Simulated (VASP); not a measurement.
# Cs2SO4 (Pnma) in VASP: single point with LDA

Aim: the single point of Cs2SO4 with LDA.

All numbers are computed with VASP 6.6.1; they aren't measurements. Logs are shortened: lines on timing, memory, paths and dates and some standing lists are left out, and cuts for length are marked.

**1. The cell of the first run**

Symmetry: Pnma, No. 62, orthorhombic system. The conventional cell has a = 8.218 Å, b = 6.244 Å, c = 10.916 Å, α = 90.00°, β = 90.00°, γ = 90.00°. Cs (site symmetry m) has 17 O at 3.04 to 4.98 Å and 6 S at 3.73 to 4.63 Å and 8 Cs at 4.09 to 4.52 Å within 5.0 Å. Within 4.8 Å of Cs (site symmetry m) lie 13 O at 3.16 to 4.26 Å and 5 S at 3.59 to 4.63 Å and 8 Cs at 4.09 to 4.70 Å. Within 2.0 Å of S (site symmetry m) lie 4 O at 1.47 Å. Within 2.0 Å of O (site symmetry m) lie 1 S at 1.47 Å. O (site symmetry 1) has 1 S at 1.47 Å within 2.0 Å. O (site symmetry m) has 1 S at 1.47 Å within 2.0 Å.

**2. Single point, LDA**

Input file INCAR:

```
SYSTEM = Cs2SO4
PREC = Accurate
ENCUT = 520
EDIFF = 1E-6
ISMEAR = 0
SIGMA = 0.01
LREAL = Auto
LASPH = .TRUE.
NELM = 100
ALGO = Normal
ISIF = 2
LWAVE = .FALSE.
LCHARG = .FALSE.
NBANDS = 116
```

Input file KPOINTS:

```
regular mesh
0
G
  3 3 2
  0 0 0
```

Input file POSCAR:

```
Cs2SO4
1.0
    8.2180000000      0.0000000000      0.0000000000
    0.0000000000      6.2440000000      0.0000000000
    0.0000000000      0.0000000000     10.9160000000
Cs S O
8 4 16
Direct
    0.9890000000      0.2500000000      0.2983000000
    0.0110000000      0.7500000000      0.7017000000
    0.4890000000      0.2500000000      0.2017000000
    0.5110000000      0.7500000000      0.7983000000
    0.6771000000      0.2500000000      0.5905000000
    0.3229000000      0.7500000000      0.4095000000
    0.1771000000      0.2500000000      0.9095000000
    0.8229000000      0.7500000000      0.0905000000
    0.2404000000      0.2500000000      0.5826000000
    0.7596000000      0.7500000000      0.4174000000
    0.7404000000      0.2500000000      0.9174000000
    0.2596000000      0.7500000000      0.0826000000
    0.0614000000      0.2500000000      0.5878000000
    0.9386000000      0.7500000000      0.4122000000
    0.5614000000      0.2500000000      0.9122000000
    0.4386000000      0.7500000000      0.0878000000
    0.3024000000      0.0574000000      0.6451000000
    0.6976000000      0.5574000000      0.3549000000
    0.8024000000      0.4426000000      0.8549000000
    0.1976000000      0.9426000000      0.1451000000
    0.6976000000      0.9426000000      0.3549000000
    0.3024000000      0.4426000000      0.6451000000
    0.1976000000      0.5574000000      0.1451000000
    0.8024000000      0.0574000000      0.8549000000
    0.2954000000      0.2500000000      0.4546000000
    0.7046000000      0.7500000000      0.5454000000
    0.7954000000      0.2500000000      0.0454000000
    0.2046000000      0.7500000000      0.9546000000
```

Potentials or basis: VASP PAW LDA potentials, release 64 (Cs_sv, S, O).

Command:

```bash
> cat potpaw_LDA.64/Cs_sv/POTCAR potpaw_LDA.64/S/POTCAR potpaw_LDA.64/O/POTCAR > POTCAR
> mpirun -np 1 vasp_std > vasp.out
```

OUTCAR:

```text
SYSTEM = Cs2SO4
   PREC = Accurate
   ENCUT = 520
   EDIFF = 1E-6
   ISMEAR = 0
   LREAL = Auto
   LASPH = .TRUE.
   NELM = 100
   ISIF = 2

 ion  position               nearest neighbor table
   1  0.989  0.250  0.298-
   2  0.011  0.750  0.702-
   3  0.489  0.250  0.202-
   4  0.511  0.750  0.798-
   5  0.677  0.250  0.590-
   6  0.323  0.750  0.410-
   7  0.177  0.250  0.910-
   8  0.823  0.750  0.090-
   9  0.240  0.250  0.583-  25 1.47  13 1.47  22 1.47  17 1.47
  10  0.760  0.750  0.417-  26 1.47  14 1.47  21 1.47  18 1.47
  11  0.740  0.250  0.917-  27 1.47  15 1.47  24 1.47  19 1.47
  12  0.260  0.750  0.083-  28 1.47  16 1.47  23 1.47  20 1.47
  13  0.061  0.250  0.588-   9 1.47
  14  0.939  0.750  0.412-  10 1.47
  15  0.561  0.250  0.912-  11 1.47
  16  0.439  0.750  0.088-  12 1.47
  17  0.302  0.057  0.645-   9 1.47
  18  0.698  0.557  0.355-  10 1.47
[... 8 lines left out ...]
  27  0.795  0.250  0.045-  11 1.47
  28  0.205  0.750  0.955-  12 1.47

  LATTYP: Found a simple orthorhombic cell.
 ALAT       =     6.2440000000
 B/A-ratio  =     1.3161434978
 C/A-ratio  =     1.7482383088

  Lattice vectors:

 A1 = (   0.0000000000,  -6.2440000000,   0.0000000000)
 A2 = (   8.2180000000,   0.0000000000,   0.0000000000)
 A3 = (   0.0000000000,   0.0000000000,  10.9160000000)

Analysis of symmetry for initial positions (statically):
=====================================================================
 Subroutine PRICEL returns:
 Original cell was already a primitive cell.

 Routine SETGRP: Setting up the symmetry group for a
 simple orthorhombic supercell.

 Subroutine GETGRP returns: Found  8 space group operations
 (whereof  2 operations were pure point group operations)
 out of a pool of  8 trial point group operations.

The static configuration has the point symmetry S_2 .
 The point group associated with its full space group is D_2h.

Analysis of symmetry for dynamics (positions and initial velocities):
=====================================================================
 Subroutine PRICEL returns:
 Original cell was already a primitive cell.

 Routine SETGRP: Setting up the symmetry group for a
 simple orthorhombic supercell.

 Subroutine GETGRP returns: Found  8 space group operations
 (whereof  2 operations were pure point group operations)
 out of a pool of  8 trial point group operations.

[... 139 lines left out ...]
   NSW    =      0    number of steps for IOM
   IBRION =     -1    ionic relax: 0-MD 1-quasi-New 2-CG
   NFREE  =      0    steps in history (QN), initial steepest desc. (CG)
   ISIF   =      2    stress and relaxation
   ISYM   =      2    0-nonsym 1-usesym 2-fastsym
   POTIM  = 0.5000    time-step for ionic-motion
   TEBEG  =    0.0;   TEEND  =   0.0 temperature during run
   PSTRESS=    0.0 pullay stress
   NELECT =     192.0000    total number of electrons
   NUPDOWN=      -1.0000    fix difference up-down
   EMIN   =  10.00;   EMAX   =-10.00  energy-range for DOS
   EFERMI =   0.00;   METHOD = LEGACY
   ISMEAR =     0;   SIGMA  =   0.01  broadening in eV -4-tet -1-fermi 0-gaus
   EFERMI_NEDOS =   21; number of points for ismear=-14 and -15
   IALGO  =     38    algorithm
   IMIX   =      4    mixing-type and parameters
     AMIX     =   0.40;   BMIX     =  1.00
     AMIX_MAG =   1.60;   BMIX_MAG =  1.00
  volume/ion in A,a.u.               =      20.00       135.00
  Fermi-wavevector in a.u.,A,eV,Ry     =   1.145718  2.165093 17.859955  1.312670
  Thomas-Fermi vector in A             =   2.282405
   LORBIT       =      0    0 simple, 1 ext, 2 COOP (PROOUT), +10 PAW based schemes
   GGA     = CA    functional components
   LHFCALC =     F    Hartree Fock is set to
   AEXX    =    0.0000 exact exchange contribution
   IVDW    =     0    specifies the selected vdW correction
   LEPSILON=     F    determine dielectric tensor
   LRPA    =     F    only Hartree local field effects (RPA)
 non-spin polarized calculation
 Gauss-broadening in eV      SIGMA  =   0.01
  energy-cutoff  :      520.00
  volume of cell :      560.13
 maximum number of plane-waves:     15114
 NGX is ok and might be reduce to    64
   NGX = 31   NGY = 23   NGZ = 41

 number of electron     191.9999972 magnetization

 Free energy of the ion-electron system (eV)
  ---------------------------------------------------
  ext. energy  EPLUGINS =         0.00000000
  ---------------------------------------------------
  free energy    TOTEN  =      -173.31291841 eV

  energy without entropy =     -173.31291841  energy(sigma->0) =     -173.31291841

 E-fermi :   0.3441     XC(G=0):  -9.2873

 val. band max:        0.2850660031   @ k =   0.0000   0.3333   0.0000
 cond. band min:       5.3604906806   @ k =   0.0000   0.0000   0.0000
 fundamental gap:      5.0754246775
 Fermi energy:         0.3441058613

 k-point     1 :       0.0000    0.0000    0.0000
  band No.  band energies     occupation
      1     -22.4349      2.00000
      2     -22.4175      2.00000
      3     -22.4099      2.00000
      4     -22.4093      2.00000
      5     -18.9621      2.00000
      6     -18.9282      2.00000
[... 877 lines left out ...]
    107       7.2280      0.00000
    108       7.2280      0.00000
 [bands above 108 left out]

------------------------ aborting loop because EDIFF is reached ----------------------------------------

  FORCE on cell =-STRESS in cart. coord.  units (eV):
  Direction    XX          YY          ZZ          XY          YZ          ZX
  --------------------------------------------------------------------------------------
  -------------------------------------------------------------------------------------
  Total       -4.3641716     -4.1654656     -3.4259575      0.0000000      0.0000000      0.0000000
  in kB      -12.4830250    -11.9146578     -9.7994116      0.0000000      0.0000000      0.0000000
  external PRESSURE =     -11.3990315 kB  Pullay stress =       0.0000000 kB

 VOLUME and BASIS-vectors are now :
 -----------------------------------------------------------------------------
  energy-cutoff  :      520.00
  volume of cell :      560.13
      direct lattice vectors                 reciprocal lattice vectors
     8.218000000  0.000000000  0.000000000     0.121684108  0.000000000  0.000000000
     0.000000000  6.244000000  0.000000000     0.000000000  0.160153748  0.000000000
     0.000000000  0.000000000 10.916000000     0.000000000  0.000000000  0.091608648

 POSITION                                       TOTAL-FORCE (eV/Angst)
 -----------------------------------------------------------------------------------
      8.12760      1.56100      3.25624         0.010499      0.000000      0.053850
      0.09040      4.68300      7.65976        -0.010499      0.000000     -0.053850
      4.01860      1.56100      2.20176         0.010499      0.000000     -0.053850
      4.19940      4.68300      8.71424        -0.010499      0.000000      0.053850
      5.56441      1.56100      6.44590         0.012044      0.000000      0.005076
      2.65359      4.68300      4.47010        -0.012044      0.000000     -0.005076
[... 20 lines left out ...]
      6.53660      1.56100      0.49559         0.330304      0.000000      0.761757
      1.68140      4.68300     10.42041        -0.330304      0.000000     -0.761757
 -----------------------------------------------------------------------------------
    total drift:                               -0.000000     -0.000000      0.000000

  FREE ENERGIE OF THE ION-ELECTRON SYSTEM (eV)
  ---------------------------------------------------
  free  energy   TOTEN  =      -173.3129184110 eV

  energy  without entropy=     -173.3129184110  energy(sigma->0) =     -173.31291841
```

stdout:

```text
POSCAR found type information on POSCAR CsS O
 POSCAR found :  3 types and      28 ions
 scaLAPACK will be used
 LDA part: xc-table for (Slater(with rela. corr.)+CA(PZ))
 , standard interpolation
 POSCAR, INCAR and KPOINTS ok, starting setup
 FFT: planning ... GRIDC
 FFT: planning ... GRID_SOFT
 FFT: planning ... GRID
 WAVECAR not read
 entering main loop
```

Run time: 11 min. Hardware: 1 thread of Intel Xeon Platinum 8375C at 2.90GHz (Ice Lake), shared host; peak memory 0.6 GiB.

What came out:

```
Free energy            : -173.3129 eV
Pressure               : -1.1 GPa
Largest force          : 0.830 eV/Å
Band gap on the k mesh : 5.08 eV
```

Forces in eV/Å, atoms in the order of the input:
```
Cs   0.010  0.000  0.054
Cs  -0.010  0.000 -0.054
Cs   0.010  0.000 -0.054
Cs  -0.010  0.000  0.054
Cs   0.012  0.000  0.005
Cs  -0.012  0.000 -0.005
Cs   0.012  0.000 -0.005
Cs  -0.012  0.000  0.005
S   -0.580  0.000  0.387
S    0.580  0.000 -0.387
S   -0.580  0.000 -0.387
S    0.580  0.000  0.387
O   -0.396  0.000 -0.047
O    0.396  0.000  0.047
O   -0.396  0.000  0.047
O    0.396  0.000 -0.047
O    0.301 -0.479  0.193
O   -0.301 -0.479 -0.193
O    0.301  0.479 -0.193
O   -0.301  0.479  0.193
O   -0.301  0.479 -0.193
O    0.301  0.479  0.193
O   -0.301 -0.479  0.193
O    0.301 -0.479 -0.193
O    0.330  0.000 -0.762
O   -0.330  0.000  0.762
O    0.330  0.000  0.762
O   -0.330  0.000 -0.762
```

Levels at points of the mesh, in eV from the valence-band top:
```csv
k point,band 94,band 95,band 96,band 97,band 98,band 99
"(0.00, 0.00, 0.00)",-0.12,-0.07,0.00,5.08,6.15,6.20
"(0.00, 0.00, 0.50)",-0.12,-0.03,-0.03,5.73,5.73,6.25
```

Caveat: spin-orbit coupling is left out, which moves the levels of the heavy elements.
